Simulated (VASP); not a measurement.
# BaZn (Pm-3m) in VASP: single point with r2SCAN

Aim: the single point of BaZn with r2SCAN.

All numbers are computed with VASP 6.6.1; they aren't measurements. Logs are shortened: lines on timing, memory, paths and dates and some standing lists are left out, and cuts for length are marked.

## 1. The cell of the first run

The structure is cubic, space group Pm-3m (No. 221). Conventional cell: a = 4.079 Å, b = 4.079 Å, c = 4.079 Å, α = 90.00°, β = 90.00°, γ = 90.00°. Within 4.6 Å of Ba (site symmetry m-3m) lie 8 Zn at 3.53 Å and 6 Ba at 4.08 Å. Within 4.6 Å of Zn (site symmetry m-3m) lie 8 Ba at 3.53 Å and 6 Zn at 4.08 Å.

## 2. Single point, r2SCAN

Contents of POSCAR:

```
BaZn
1.0
    4.0785133400      0.0000000000      0.0000000000
    0.0000000000      4.0785133400      0.0000000000
    0.0000000000      0.0000000000      4.0785133400
Ba Zn
1 1
Direct
    0.0000000000      0.0000000000      0.0000000000
    0.5000000000      0.5000000000      0.5000000000
```

Contents of INCAR.step1:

```
PREC = Accurate ; ENCUT = 550
ISMEAR = 1 ; SIGMA = 0.2
LREAL = F ; LASPH = T
NELM = 120 ; NBANDS = 18
GGA = PE ; ALGO = Normal
EDIFF = 1E-5 ; LWAVE = T
LCHARG = F ; GGA_COMPAT = F
```

Contents of INCAR.step2:

```
PREC = Accurate ; ENCUT = 550
EDIFF = 1E-6 ; ISMEAR = 1
SIGMA = 0.2 ; LREAL = F
LASPH = T ; NELM = 120
ALGO = Normal ; ISIF = 2
LWAVE = F ; LCHARG = F
METAGGA = R2SCAN ; LMIXTAU = T
NBANDS = 18 ; ISTART = 1
GGA_COMPAT = F
```

Contents of KPOINTS:

```
regular mesh
0
Gamma
  7 7 7
```

Potentials or basis: VASP PAW PBE potentials, release 64 (Ba_sv, Zn).

The run is started by

```bash
$ cat potpaw_PBE.64/Ba_sv/POTCAR potpaw_PBE.64/Zn/POTCAR > POTCAR
$ cp INCAR.step1 INCAR
$ mpirun -np 1 vasp_std > vasp.out
$ cp INCAR.step2 INCAR
$ mpirun -np 1 vasp_std > vasp.out
```

OUTCAR:

```text
PREC = Accurate
   ENCUT = 550
   EDIFF = 1E-6
   ISMEAR = 1
   LREAL = F
   LASPH = T
   NELM = 120
   ISIF = 2
   METAGGA = R2SCAN
   ISTART = 1

 ion  position               nearest neighbor table
   1  0.000  0.000  0.000-   2 3.53   2 3.53   2 3.53   2 3.53   2 3.53   2 3.53   2 3.53   2 3.53

   2  0.500  0.500  0.500-   1 3.53   1 3.53   1 3.53   1 3.53   1 3.53   1 3.53   1 3.53   1 3.53

  LATTYP: Found a simple cubic cell.
 ALAT       =     4.0785133400

  Lattice vectors:

 A1 = (   4.0785133400,   0.0000000000,   0.0000000000)
 A2 = (   0.0000000000,   4.0785133400,   0.0000000000)
 A3 = (   0.0000000000,   0.0000000000,   4.0785133400)

Analysis of symmetry for initial positions (statically):
=====================================================================
 Subroutine PRICEL returns:
 Original cell was already a primitive cell.

 Routine SETGRP: Setting up the symmetry group for a
 simple cubic supercell.

 Subroutine GETGRP returns: Found 48 space group operations
 (whereof 48 operations were pure point group operations)
 out of a pool of 48 trial point group operations.

The static configuration has the point symmetry O_h .

Analysis of symmetry for dynamics (positions and initial velocities):
=====================================================================
 Subroutine PRICEL returns:
 Original cell was already a primitive cell.

 Routine SETGRP: Setting up the symmetry group for a
 simple cubic supercell.

 Subroutine GETGRP returns: Found 48 space group operations
 (whereof 48 operations were pure point group operations)
 out of a pool of 48 trial point group operations.

The dynamic configuration has the point symmetry O_h .

 Subroutine INISYM returns: Found 48 space group operations
 (whereof 48 operations are pure point group operations),
 and found     1 'primitive' translations

----------------------------------------------------------------------------------------

                                     Primitive cell

  volume of cell :      67.8431

  direct lattice vectors                    reciprocal lattice vectors
     4.078513340  0.000000000  0.000000000     0.245187380  0.000000000  0.000000000
     0.000000000  4.078513340  0.000000000     0.000000000  0.245187380  0.000000000
     0.000000000  0.000000000  4.078513340     0.000000000  0.000000000  0.245187380

  length of vectors
     4.078513340  4.078513340  4.078513340     0.245187380  0.245187380  0.245187380

  position of ions in fractional coordinates (direct lattice)
     0.000000000  0.000000000  0.000000000
     0.500000000  0.500000000  0.500000000

  ion indices of the primitive-cell ions
   primitive index   ion index
                 1           1
                 2           2

----------------------------------------------------------------------------------------

 KPOINTS: regular mesh

Automatic generation of k-mesh.
 Grid dimensions read from file:
 generate k-points for:    7    7    7

 Generating k-lattice:

  Cartesian coordinates                     Fractional coordinates (reciprocal lattice)
     0.035026769  0.000000000  0.000000000     0.142857143  0.000000000  0.000000000
     0.000000000  0.035026769  0.000000000     0.000000000  0.142857143  0.000000000
     0.000000000  0.000000000  0.035026769     0.000000000  0.000000000  0.142857143

  Length of vectors
     0.035026769  0.035026769  0.035026769

  Shift w.r.t. Gamma in fractional coordinates (k-lattice)
     0.000000000  0.000000000  0.000000000

 Subroutine IBZKPT returns following result:
 ===========================================

 Found     20 irreducible k-points:

 Following reciprocal coordinates:
            Coordinates               Weight
  0.000000  0.000000  0.000000      1.000000
  0.142857  0.000000  0.000000      6.000000
  0.285714  0.000000  0.000000      6.000000
  0.428571  0.000000  0.000000      6.000000
  0.142857  0.142857  0.000000     12.000000
  0.285714  0.142857  0.000000     24.000000
[... 12 lines left out ...]
  0.428571  0.428571  0.285714     24.000000
  0.428571  0.428571  0.428571      8.000000
   k-points           NKPTS =     20   k-points in BZ     NKDIM =     20   number of bands    NBANDS=     18
   number of dos      NEDOS =    301   number of ions     NIONS =      2
   total plane-waves  NPLWV =  32768
   dimension x,y,z NGX =    32 NGY =   32 NGZ =   32
   dimension x,y,z NGXF=    64 NGYF=   64 NGZF=   64
   ions per type =               1   1
   NGX,Y,Z   is equivalent  to a cutoff of  13.04, 13.04, 13.04 a.u.
   NGXF,Y,Z  is equivalent  to a cutoff of  26.09, 26.09, 26.09 a.u.
 SYSTEM =  unknown system
   PREC   = accura    normal or accurate (medium, high low for compatibility)
   ISTART =      1    job   : 0-new  1-cont  2-samecut
   ICHARG =      0    charge: 1-file 2-atom 10-const
   ISPIN  =      1    spin polarized calculation?
   LNONCOLLINEAR =      F non collinear calculations
   LSORBIT =      F    spin-orbit coupling
   LASPH  =      T    aspherical Exc in radial PAW
   ENCUT  =  550.0 eV  40.42 Ry    6.36 a.u.   7.80  7.80  7.80*2*pi/ulx,y,z
   NELM   =    120;   NELMIN=  2; NELMDL=  0     # of ELM steps
   EDIFF  = 0.1E-05   stopping-criterion for ELM
   LREAL  =      F    real-space projection
   EDIFFG = 0.1E-04   stopping-criterion for IOM
   NSW    =      0    number of steps for IOM
   IBRION =     -1    ionic relax: 0-MD 1-quasi-New 2-CG
   NFREE  =      0    steps in history (QN), initial steepest desc. (CG)
   ISIF   =      2    stress and relaxation
   ISYM   =      2    0-nonsym 1-usesym 2-fastsym
   POTIM  = 0.5000    time-step for ionic-motion
   TEBEG  =    0.0;   TEEND  =   0.0 temperature during run
   PSTRESS=    0.0 pullay stress
   NELECT =      22.0000    total number of electrons
   NUPDOWN=      -1.0000    fix difference up-down
   EMIN   =  10.00;   EMAX   =-10.00  energy-range for DOS
   EFERMI =   0.00;   METHOD = LEGACY
   ISMEAR =     1;   SIGMA  =   0.20  broadening in eV -4-tet -1-fermi 0-gaus
   EFERMI_NEDOS =   21; number of points for ismear=-14 and -15
   IALGO  =     38    algorithm
   IMIX   =      4    mixing-type and parameters
     AMIX     =   0.40;   BMIX     =  1.00
     AMIX_MAG =   1.60;   BMIX_MAG =  1.00
  volume/ion in A,a.u.               =      33.92       228.91
  Fermi-wavevector in a.u.,A,eV,Ry     =   1.124727  2.125426 17.211521  1.265011
  Thomas-Fermi vector in A             =   2.261400
   LORBIT       =      0    0 simple, 1 ext, 2 COOP (PROOUT), +10 PAW based schemes
   METAGGA = R2SCAN    functional components
   LHFCALC =     F    Hartree Fock is set to
   AEXX    =    0.0000 exact exchange contribution
   IVDW    =     0    specifies the selected vdW correction
   LEPSILON=     F    determine dielectric tensor
   LRPA    =     F    only Hartree local field effects (RPA)
 non-spin polarized calculation
 Methfessel and Paxton  Order N= 1 SIGMA  =   0.20
  energy-cutoff  :      550.00
  volume of cell :       67.84
 maximum number of plane-waves:      2001
 NGX is ok and might be reduce to    32
   NGX = 15   NGY = 15   NGZ = 15

 number of electron      21.9999994 magnetization

 Free energy of the ion-electron system (eV)
  ---------------------------------------------------
  ext. energy  EPLUGINS =         0.00000000
  ---------------------------------------------------
  free energy    TOTEN  =       -35.60705663 eV

  energy without entropy =      -35.60226922  energy(sigma->0) =      -35.60546082

 E-fermi :   2.1785     XC(G=0):  -9.4307

 val. band max:        2.1494052388   @ k =   0.2857   0.1429   0.1429
 cond. band min:       2.1955740928   @ k =   0.2857   0.2857   0.2857
 fundamental gap:      0.0461688540
 Fermi energy:         2.1784556446

 k-point     1 :       0.0000    0.0000    0.0000
  band No.  band energies     occupation
      1     -27.1463      2.00000
      2     -11.7087      2.00000
      3     -11.7087      2.00000
      4     -11.7087      2.00000
      5      -5.1157      2.00000
      6      -5.1157      2.00000
[... 10 lines left out ...]
     17       7.4645      0.00000
     18       7.4645      0.00000

 k-point     2 :       0.1429    0.0000    0.0000
  band No.  band energies     occupation
      1     -27.1377      2.00000
      2     -11.8396      2.00000
      3     -11.6979      2.00000
      4     -11.6979      2.00000
      5      -5.1123      2.00000
      6      -5.0974      2.00000
[... 10 lines left out ...]
     17       8.2677      0.00000
     18       8.2677      0.00000

 k-point     3 :       0.2857    0.0000    0.0000
  band No.  band energies     occupation
      1     -27.1183      2.00000
      2     -12.1154      2.00000
      3     -11.6733      2.00000
      4     -11.6733      2.00000
      5      -5.1047      2.00000
      6      -5.0574      2.00000
[... 10 lines left out ...]
     17       9.4719      0.00000
     18       9.4721      0.00000

 k-point     4 :       0.4286    0.0000    0.0000
  band No.  band energies     occupation
      1     -27.1026      2.00000
      2     -12.3211      2.00000
      3     -11.6534      2.00000
      4     -11.6534      2.00000
      5      -5.0986      2.00000
      6      -5.0405      2.00000
[... 10 lines left out ...]
     17       8.5014      0.00000
     18      10.7911      0.00000

 k-point     5 :       0.1429    0.1429    0.0000
  band No.  band energies     occupation
      1     -27.1292      2.00000
      2     -11.8407      2.00000
      3     -11.8103      2.00000
      4     -11.6869      2.00000
      5      -5.1027      2.00000
      6      -5.0873      2.00000
[... 10 lines left out ...]
     17       7.8051      0.00000
     18       9.0947      0.00000

 k-point     6 :       0.2857    0.1429    0.0000
  band No.  band energies     occupation
      1     -27.1100      2.00000
      2     -12.0962      2.00000
      3     -11.7924      2.00000
      4     -11.6619      2.00000
      5      -5.0950      2.00000
      6      -5.0522      2.00000
[... 10 lines left out ...]
     17       8.3441      0.00000
     18       9.9797      0.00000

 k-point     7 :       0.4286    0.1429    0.0000
  band No.  band energies     occupation
      1     -27.0945      2.00000
      2     -12.2971      2.00000
      3     -11.7675      2.00000
      4     -11.6417      2.00000
      5      -5.0904      2.00000
      6      -5.0531      2.00000
[... 10 lines left out ...]
     17       9.2136      0.00000
     18       9.2912      0.00000

 k-point     8 :       0.2857    0.2857    0.0000
  band No.  band energies     occupation
      1     -27.0912      2.00000
      2     -12.0706      2.00000
      3     -12.0276      2.00000
      4     -11.6362      2.00000
      5      -5.0842      2.00000
      6      -5.0667      2.00000
[... 10 lines left out ...]
     17       7.6876      0.00000
     18       9.7699      0.00000
[... 145 lines left out ...]
     17       8.6150      0.00000
     18       9.9946      0.00000

 k-point    16 :       0.4286    0.4286    0.1429
  band No.  band energies     occupation
      1     -27.0533      2.00000
      2     -12.1830      2.00000
      3     -12.1757      2.00000
      4     -11.7019      2.00000
      5      -5.0890      2.00000
      6      -5.0684      2.00000
[... 10 lines left out ...]
     17       8.8106      0.00000
     18       9.8067      0.00000

 k-point    17 :       0.2857    0.2857    0.2857
  band No.  band energies     occupation
      1     -27.0648      2.00000
      2     -12.0211      2.00000
      3     -11.9794      2.00000
      4     -11.9794      2.00000
      5      -5.0756      2.00000
      6      -5.0537      2.00000
[... 10 lines left out ...]
     17       9.7841      0.00000
     18       9.7841      0.00000

 k-point    18 :       0.4286    0.2857    0.2857
  band No.  band energies     occupation
      1     -27.0500      2.00000
      2     -12.1778      2.00000
      3     -11.9710      2.00000
      4     -11.9522      2.00000
      5      -5.0815      2.00000
      6      -5.0592      2.00000
[... 10 lines left out ...]
     17       9.2715      0.00000
     18      10.9941      0.00000

 k-point    19 :       0.4286    0.4286    0.2857
  band No.  band energies     occupation
      1     -27.0355      2.00000
      2     -12.1437      2.00000
      3     -12.1383      2.00000
      4     -11.9335      2.00000
      5      -5.0725      2.00000
      6      -5.0564      2.00000
[... 10 lines left out ...]
     17       9.3609      0.00000
     18      10.7542      0.00000

 k-point    20 :       0.4286    0.4286    0.4286
  band No.  band energies     occupation
      1     -27.0211      2.00000
      2     -12.1132      2.00000
      3     -12.1078      2.00000
      4     -12.1078      2.00000
      5      -5.0558      2.00000
      6      -5.0454      2.00000
[... 10 lines left out ...]
     17      10.0559      0.00000
     18      10.0559      0.00000

------------------------ aborting loop because EDIFF is reached ----------------------------------------

  FORCE on cell =-STRESS in cart. coord.  units (eV):
  Direction    XX          YY          ZZ          XY          YZ          ZX
  --------------------------------------------------------------------------------------
  -------------------------------------------------------------------------------------
  Total        0.1564860      0.1564860      0.1564860     -0.0000000     -0.0000000      0.0000000
  in kB        3.6955615      3.6955615      3.6955615     -0.0000000     -0.0000000      0.0000000
  external PRESSURE =       3.6955615 kB  Pullay stress =       0.0000000 kB

 VOLUME and BASIS-vectors are now :
 -----------------------------------------------------------------------------
  energy-cutoff  :      550.00
  volume of cell :       67.84
      direct lattice vectors                 reciprocal lattice vectors
     4.078513340  0.000000000  0.000000000     0.245187380  0.000000000  0.000000000
     0.000000000  4.078513340  0.000000000     0.000000000  0.245187380  0.000000000
     0.000000000  0.000000000  4.078513340     0.000000000  0.000000000  0.245187380

 POSITION                                       TOTAL-FORCE (eV/Angst)
 -----------------------------------------------------------------------------------
      0.00000      0.00000      0.00000         0.000000      0.000000      0.000000
      2.03926      2.03926      2.03926         0.000000      0.000000      0.000000
 -----------------------------------------------------------------------------------
    total drift:                                0.000000      0.000000     -0.000000

  FREE ENERGIE OF THE ION-ELECTRON SYSTEM (eV)
  ---------------------------------------------------
  free  energy   TOTEN  =       -35.6070566290 eV

  energy  without entropy=      -35.6022692152  energy(sigma->0) =      -35.60546082
```

Wall time 55 s (1 thread of Intel Xeon (Emerald Rapids), shared host); peak memory 0.2 GiB.

Results:

```yaml
Free_energy: -35.6071 eV
Pressure: 0.4 GPa
Band_gap_on_the_k_mesh: zero (bands 11 and 12 overlap by 1.99 eV)
```

Caveat: the PAW data sets were made with another functional, which shifts forces and pressure a little; spin-orbit coupling is left out, which moves the levels of the heavy elements.

The gap in the log of VASP goes by the Fermi energy; the results here count the filled bands.